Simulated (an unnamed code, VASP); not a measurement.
# Ga48O71 (V_O2) in two plane-wave programs

Wanted: the spread between two codes on one cell, functional and k mesh. The cell is taken from a series of runs on this material, whose earlier steps may have relaxed, scaled, displaced or heated it; both programs get it as it stands.

Calculated with the unnamed code; plane waves, with VASP 6.6.1 beside it; r2SCAN.

## Step 1: The starting structure

The cell holds 119 atoms: 48 Ga and 71 O. Cell: a = 12.253 Å, b = 9.117 Å, c = 11.616 Å, α = 90.0°, β = 103.8°, γ = 90.0°. It derives from Ga2O3 (Ga2O3 (C2/m)). Nearest the centre at fractional (0.504, 0.667, 0.372): Ga40 at 1.84 Å, Ga24 at 1.84 Å, Ga33 at 2.15 Å, O98 at 2.66 Å, O83 at 2.73 Å, O106 at 2.73 Å, O100 at 2.86 Å, O77 at 2.86 Å.

## Step 2: VASP: single point, r2SCAN

With cell and atoms fixed, the geometry can't cause a difference; cores, projectors, grids and the points listed under the comparison can.

Lines of VASP's logs that name or quote its potential files are left out.

INCAR

```
SYSTEM = Ga48O71
PREC = Accurate
ENCUT = 580
EDIFF = 1E-06
NELM = 120
ISMEAR = -1
SIGMA = 0.01
LREAL = Auto
ALGO = Normal
METAGGA = R2SCAN
LASPH = .TRUE.
NBANDS = 609
LORBIT = 11
LWAVE = .FALSE.
LCHARG = .FALSE.
ISIF = 2
ISYM = 0
GGA_COMPAT = .FALSE.
EFERMI = MIDGAP
LMIXTAU = .TRUE.
```

POSCAR

```
Ga48O71
1.0
   12.2531908311      0.0000000000     -0.0052300931
    0.0000000000      9.1168828725      0.0000000000
   -2.7669245884      0.0000000000     11.2819048424
Ga O
48 71
Direct
    0.3434980156      0.9997881872      0.3417511531
    0.8401892432      0.1666726056      0.3424378499
[... 1 atom line left out ...]
    0.6574608131      0.0009542004      0.1558464071
[... 3 atom lines left out ...]
    0.5902812116      0.1666851299      0.3966072601
[... 3 atom lines left out ...]
    0.6588101173      0.0009801169      0.6576351934
[... 4 atom lines left out ...]
    0.3434912963      0.3336123071      0.3417639018
    0.8408799102      0.4993867194      0.3422319198
    0.1556914912      0.4982823357      0.1544878707
    0.6574656085      0.3324149734      0.1558761487
    0.4092879704      0.5006548965      0.1026979883
[... 2 atom lines left out ...]
    0.5951336950      0.5045625973      0.3988010661
[... 3 atom lines left out ...]
    0.6587838610      0.3323656060      0.6576121276
    0.4112287336      0.5005506814      0.6040838042
[... 3 atom lines left out ...]
    0.3235137326      0.6667138559      0.3384948499
    0.8408442032      0.8339243797      0.3422400269
    0.1556638801      0.8350360075      0.1545184935
    0.6591895537      0.6666955286      0.1561108948
    0.4092539557      0.8327362789      0.1026726786
[... 2 atom lines left out ...]
    0.5951010078      0.8288009873      0.3987829580
[... 3 atom lines left out ...]
    0.6604800564      0.6666814201      0.6612054870
    0.4112280244      0.8328422105      0.6040797772
[... 4 atom lines left out ...]
    0.5062309350      0.9951991542      0.3711848031
    0.4951486915      0.9996854753      0.1279358521
[... 3 atom lines left out ...]
    0.1749198266      0.9986443602      0.2822352279
[... 7 atom lines left out ...]
    0.4965018820      0.9999016305      0.6274288691
[... 10 atom lines left out ...]
    0.5062450079      0.3381944929      0.3711838988
    0.4951649273      0.3336914955      0.1279340987
[... 1 atom line left out ...]
    0.3265382992      0.5044292315      0.2196079720
[... 1 atom line left out ...]
    0.1749258114      0.3347543871      0.2822292740
    0.6728961416      0.5015086250      0.2809333923
[... 1 atom line left out ...]
    0.6621586171      0.5002246635      0.0543690389
    0.3445165862      0.5047741792      0.4439245561
[... 3 atom lines left out ...]
    0.4964995979      0.3334910962      0.6274088232
[... 6 atom lines left out ...]
    0.6639760863      0.5021725858      0.5553762141
[... 3 atom lines left out ...]
    0.4966577048      0.6667136694      0.1408379196
[... 1 atom line left out ...]
    0.3265477119      0.8289184598      0.2196339217
    0.8264876048      0.6666832139      0.2178236076
    0.1655380692      0.6666953446      0.2807830518
    0.6728742113      0.8318759922      0.2809347666
    0.1632626260      0.6666646271      0.0548147004
    0.6621959772      0.8331548804      0.0543735756
    0.3444929151      0.8286834938      0.4439314675
    0.8358373925      0.6666628483      0.4450612319
[... 2 atom lines left out ...]
    0.4980259679      0.6666836951      0.6264008100
[... 2 atom lines left out ...]
    0.8275637946      0.6666743554      0.7188071670
[... 3 atom lines left out ...]
    0.6639578017      0.8311750303      0.5553704936
[... 1 atom line left out ...]
    0.8355695674      0.6667101333      0.9451262870
```

KPOINTS

```
Points of the shifted mesh
8
Reciprocal
 0.2500000000  0.2500000000  0.2500000000 1
 0.2500000000  0.2500000000  0.7500000000 1
 0.2500000000  0.7500000000  0.2500000000 1
 0.2500000000  0.7500000000  0.7500000000 1
 0.7500000000  0.2500000000  0.2500000000 1
 0.7500000000  0.2500000000  0.7500000000 1
 0.7500000000  0.7500000000  0.2500000000 1
 0.7500000000  0.7500000000  0.7500000000 1
```

The projector-augmented-wave data sets are Ga_d and O (PBE family, release 64).

The run is started by

```console
$ export OMP_NUM_THREADS=4
$ mpirun -np 1 vasp_std
```

The program printed:

```text
[banner, memory and clock lines left out]
running    1 mpi-ranks, on    1 nodes
[...]
Offloading initialized ...    1 GPUs detected
[...]
|                                                                             |
|               ----> ADVICE to this user running VASP <----                  |
|                                                                             |
|     You enforced a specific xc type in the INCAR file but a different       |
|     [... a line on the potential file left out ...]
|     I HOPE YOU KNOW WHAT YOU ARE DOING!                                     |
|                                                                             |

 LDA part: xc-table for (None), standard interpolation
 POSCAR, INCAR and KPOINTS ok, starting setup
[...]
entering main loop
       N       E                     dE             d eps       ncg     rms          rms(c)
DAV:   1     0.260677835707E+05    0.26068E+05   -0.37577E+05  9744   0.348E+03
DAV:   2     0.541320413303E+04   -0.20655E+05   -0.19650E+05  9744   0.105E+03
DAV:   3    -0.631274768092E+03   -0.60445E+04   -0.57225E+04 12120   0.388E+02
DAV:   4    -0.146535073245E+04   -0.83408E+03   -0.81706E+03 11536   0.148E+02
[...]
DAV:  22    -0.121818846097E+04    0.66985E-05   -0.16446E-06  6168   0.111E-02    0.246E-03
DAV:  23    -0.121818845518E+04    0.57887E-05   -0.30865E-07  5664   0.107E-02    0.160E-03
DAV:  24    -0.121818845434E+04    0.84418E-06   -0.53682E-07  5640   0.537E-03
   1 F= -.12181885E+04 E0= -.12181885E+04  d E =0.000000E+00
```

Hardware: 1 × NVIDIA H100 80GB HBM3 (shared with other runs) with 1 MPI rank × 4 threads of AMD EPYC 7R13 (Zen 3), shared host.

Parts of OUTCAR (step 2):

```text
  FREE ENERGIE OF THE ION-ELECTRON SYSTEM (eV)
  ---------------------------------------------------
  free  energy   TOTEN  =     -1218.1884543358 eV

  energy  without entropy=    -1218.1884543358  energy(sigma->0) =    -1218.18845434
```

The run ends at a pressure of 1.93 GPa, with forces up to 2.9 eV/Å.

## Step 3: unnamed code: single point, r2SCAN

The unnamed code runs on its PAW soft_1 files.

The same cell, functional, mesh and smearing now go to the unnamed code.

input.yaml

```yaml
crystal:
  checkpoint: "../qp1_M1.relax.run"
  host: checkpoint
basis:
  ecutwfc: 500
  xc_grid: 2
hamiltonian:
  xc: r2scan
  pseudopotentials: { kind: paw, paw: { folder: soft_1 } }
kpoints:
  mp_grid: { grid: [2, 2, 2], shift: [0.5, 0.5, 0.5] }
scf:
  occupations: { method: fermi_dirac, width: 0.01 }
  max_iter: 60
output:
  forces: true
  eigenvalues: true
  charged_corrections: { defect_position: [0.503746, 0.666667, 0.371902] }
checkpoint:
  read: "../qp1_M1.relax.run"
  write: "../qp1_M1.point_neutral.run"
  compress: false
  write_wavefunctions: false
  write_every: 100000
```

The run is started by

```console
$ dft run input.yaml --threads 32 --pin off --max-ram 56524MiB --backend cuda --events-out ev --progress --plain --runs-dir out --max-vram 78GiB
```

The program printed:

```text
Warning: checkpoint.read: spin treatment differs: saved collinear, current unpolarized; the saved charge density seeds this run and the saved magnetisation is not carried: this deck is unpolarised; th [...]
checkpoint.read: the saved state was converged at a total charge of 1 e, and this run's is 0 e: a saved density that it takes is scaled to its electron count
crystal.checkpoint: the structure is that of <dir>, a `relax` run, at its step 5: its result, under r2scan at a charge of 1 e; 119 atoms read, 0 with a starting moment; this deck's charge is 0 e; crys [...]
Engine: dft, aarch64-unknown-linux-gnu
[...]
Pseudopotential: Ga, paw, valence charge 13, recommended cutoff 500 eV (meta_gga), soft_1/Ga.paw
Pseudopotential: O, paw, valence charge 6, recommended cutoff 500 eV (meta_gga), soft_1/O.paw
Functional definition: r2SCAN
[...]
preconditioner: auto → Resta (q_TF=auto, 2.647 Å⁻¹)  ε∞=4.3  [insulator: Δε(μ)=2.456 eV  Ē_g=18.693 eV  σ=0.010 eV  W_gap=1.00  n_scr=386 (ndim 8)  ℏωp=33.9 eV  f_vac=0.017  D(μ)=0.00/eV (n_scr^D=0)   [...]
SCF iter   2: F=—  HF=-222363.281533 eV  |F-HF|=—  |Δ(HF+E_count)|=   4.70e-1  Δρ=3.46e-3  dr2=6.33e-1  dr2_τ=3.05e-3  ethr=1.97e-4  ⟨swp⟩=5.5  Hψ=3182  notcnv=0
[...]
automatic band count: iteration 4 solves 608 bands in place of 644: the levels show a gap, and the empty bands left out lie too high to hold charge; the band table lists the bands solved (type scf.n_e [...]
SCF iter   5: F=—  HF=-222363.109974 eV  |F-HF|=—  |Δ(HF+E_count)|=   4.11e-3  Δρ=3.43e-4  dr2=1.28e-3  dr2_τ=1.11e-4  ethr=5.31e-7  ⟨swp⟩=2.0  Hψ=3960  notcnv=0  defer=314
SCF iter   6: F=—  HF=-222363.106412 eV  |F-HF|=—  |Δ(HF+E_count)|=   3.56e-3  Δρ=8.12e-5  dr2=1.26e-4  dr2_τ=4.11e-6  ethr=1.22e-7  ⟨swp⟩=2.0  Hψ=4210  notcnv=0  defer=314
[...]
SCF 1 converged in 10 iterations: F = -222363.110937 eV  dr2 = 4.96e-8
[...]
SCF converged after 10 iterations
[...]
```

Wall time 4.8 s (1 × NVIDIA GB200 (shared by up to 2 runs) with 32 threads of Arm Neoverse V2, shared host); peak memory 1.7 GiB.

In the SCF lines HF is the Harris–Foulkes energy and dr2 the Hartree energy of the density residual, in eV; the loop may stop once dr2 is under the threshold and the program's other checks hold. Hψ counts applications of the Hamiltonian.

## Step 4: Comparison

Known differences besides the potentials themselves: VASP keeps PBE cores, the unnamed code makes them for the functional; the cutoff is 500 eV in the unnamed code and 580 eV in VASP (PREC = Accurate, projectors in real space). Total energies have different zeros and are not compared.

Compared:

```csv
quantity,unnamed code,VASP,difference
gap on the k mesh (eV),1.388,1.373,+0.015
```

Forces on 7 of the 119 atoms, those with the largest forces and the largest differences (eV/Å; atoms numbered as in POSCAR):

```csv
atom,"unnamed code x, y, z","VASP x, y, z"
Ga24,"-1.218, 2.504, -0.292","-1.293, 2.617, -0.327"
Ga33,"1.365, 0.000, 0.343","1.462, -0.001, 0.315"
Ga40,"-1.218, -2.503, -0.288","-1.294, -2.617, -0.322"
O80,"0.942, -0.542, -0.636","0.976, -0.547, -0.706"
O94,"0.303, -0.665, 1.091","0.363, -0.670, 1.146"
O103,"0.944, 0.540, -0.638","0.978, 0.546, -0.708"
O117,"0.303, 0.666, 1.089","0.363, 0.671, 1.144"
```

The forces differ by 38 meV/Å r.m.s., which is 11.9 % of the r.m.s. force of 0.323 eV/Å (both taken over all components). A gap on the mesh is an upper bound, since the band edges may lie between its points.

## Step 5: What came out

```json
{"r.m.s. force difference (single point, r2SCAN)": "12 % of the r.m.s. force"}
```

The r.m.s. force difference is 12 % of the r.m.s. force (single point, r2SCAN), beyond the 3 % picked in this series as the mark of a large difference. What causes the difference of the single point, r2SCAN pair stays open here. How closely two codes agree says nothing of how well the functional describes the real material.

[Lines on the potential files, build, host, timing and source positions are cut from VASP's logs without a mark.]

[Logs are printed without paths, hosts, clocks, repeated set-up lines and the standing remarks that a program may print on its own settings, such as how far it seeks lower states.]

[Hosts, paths, dates, database ids (printed as entryN), source tags and the programs' standing remarks are cut or masked in the printed files.]

[VASP runs that did not converge can be left out without a line of their own.]
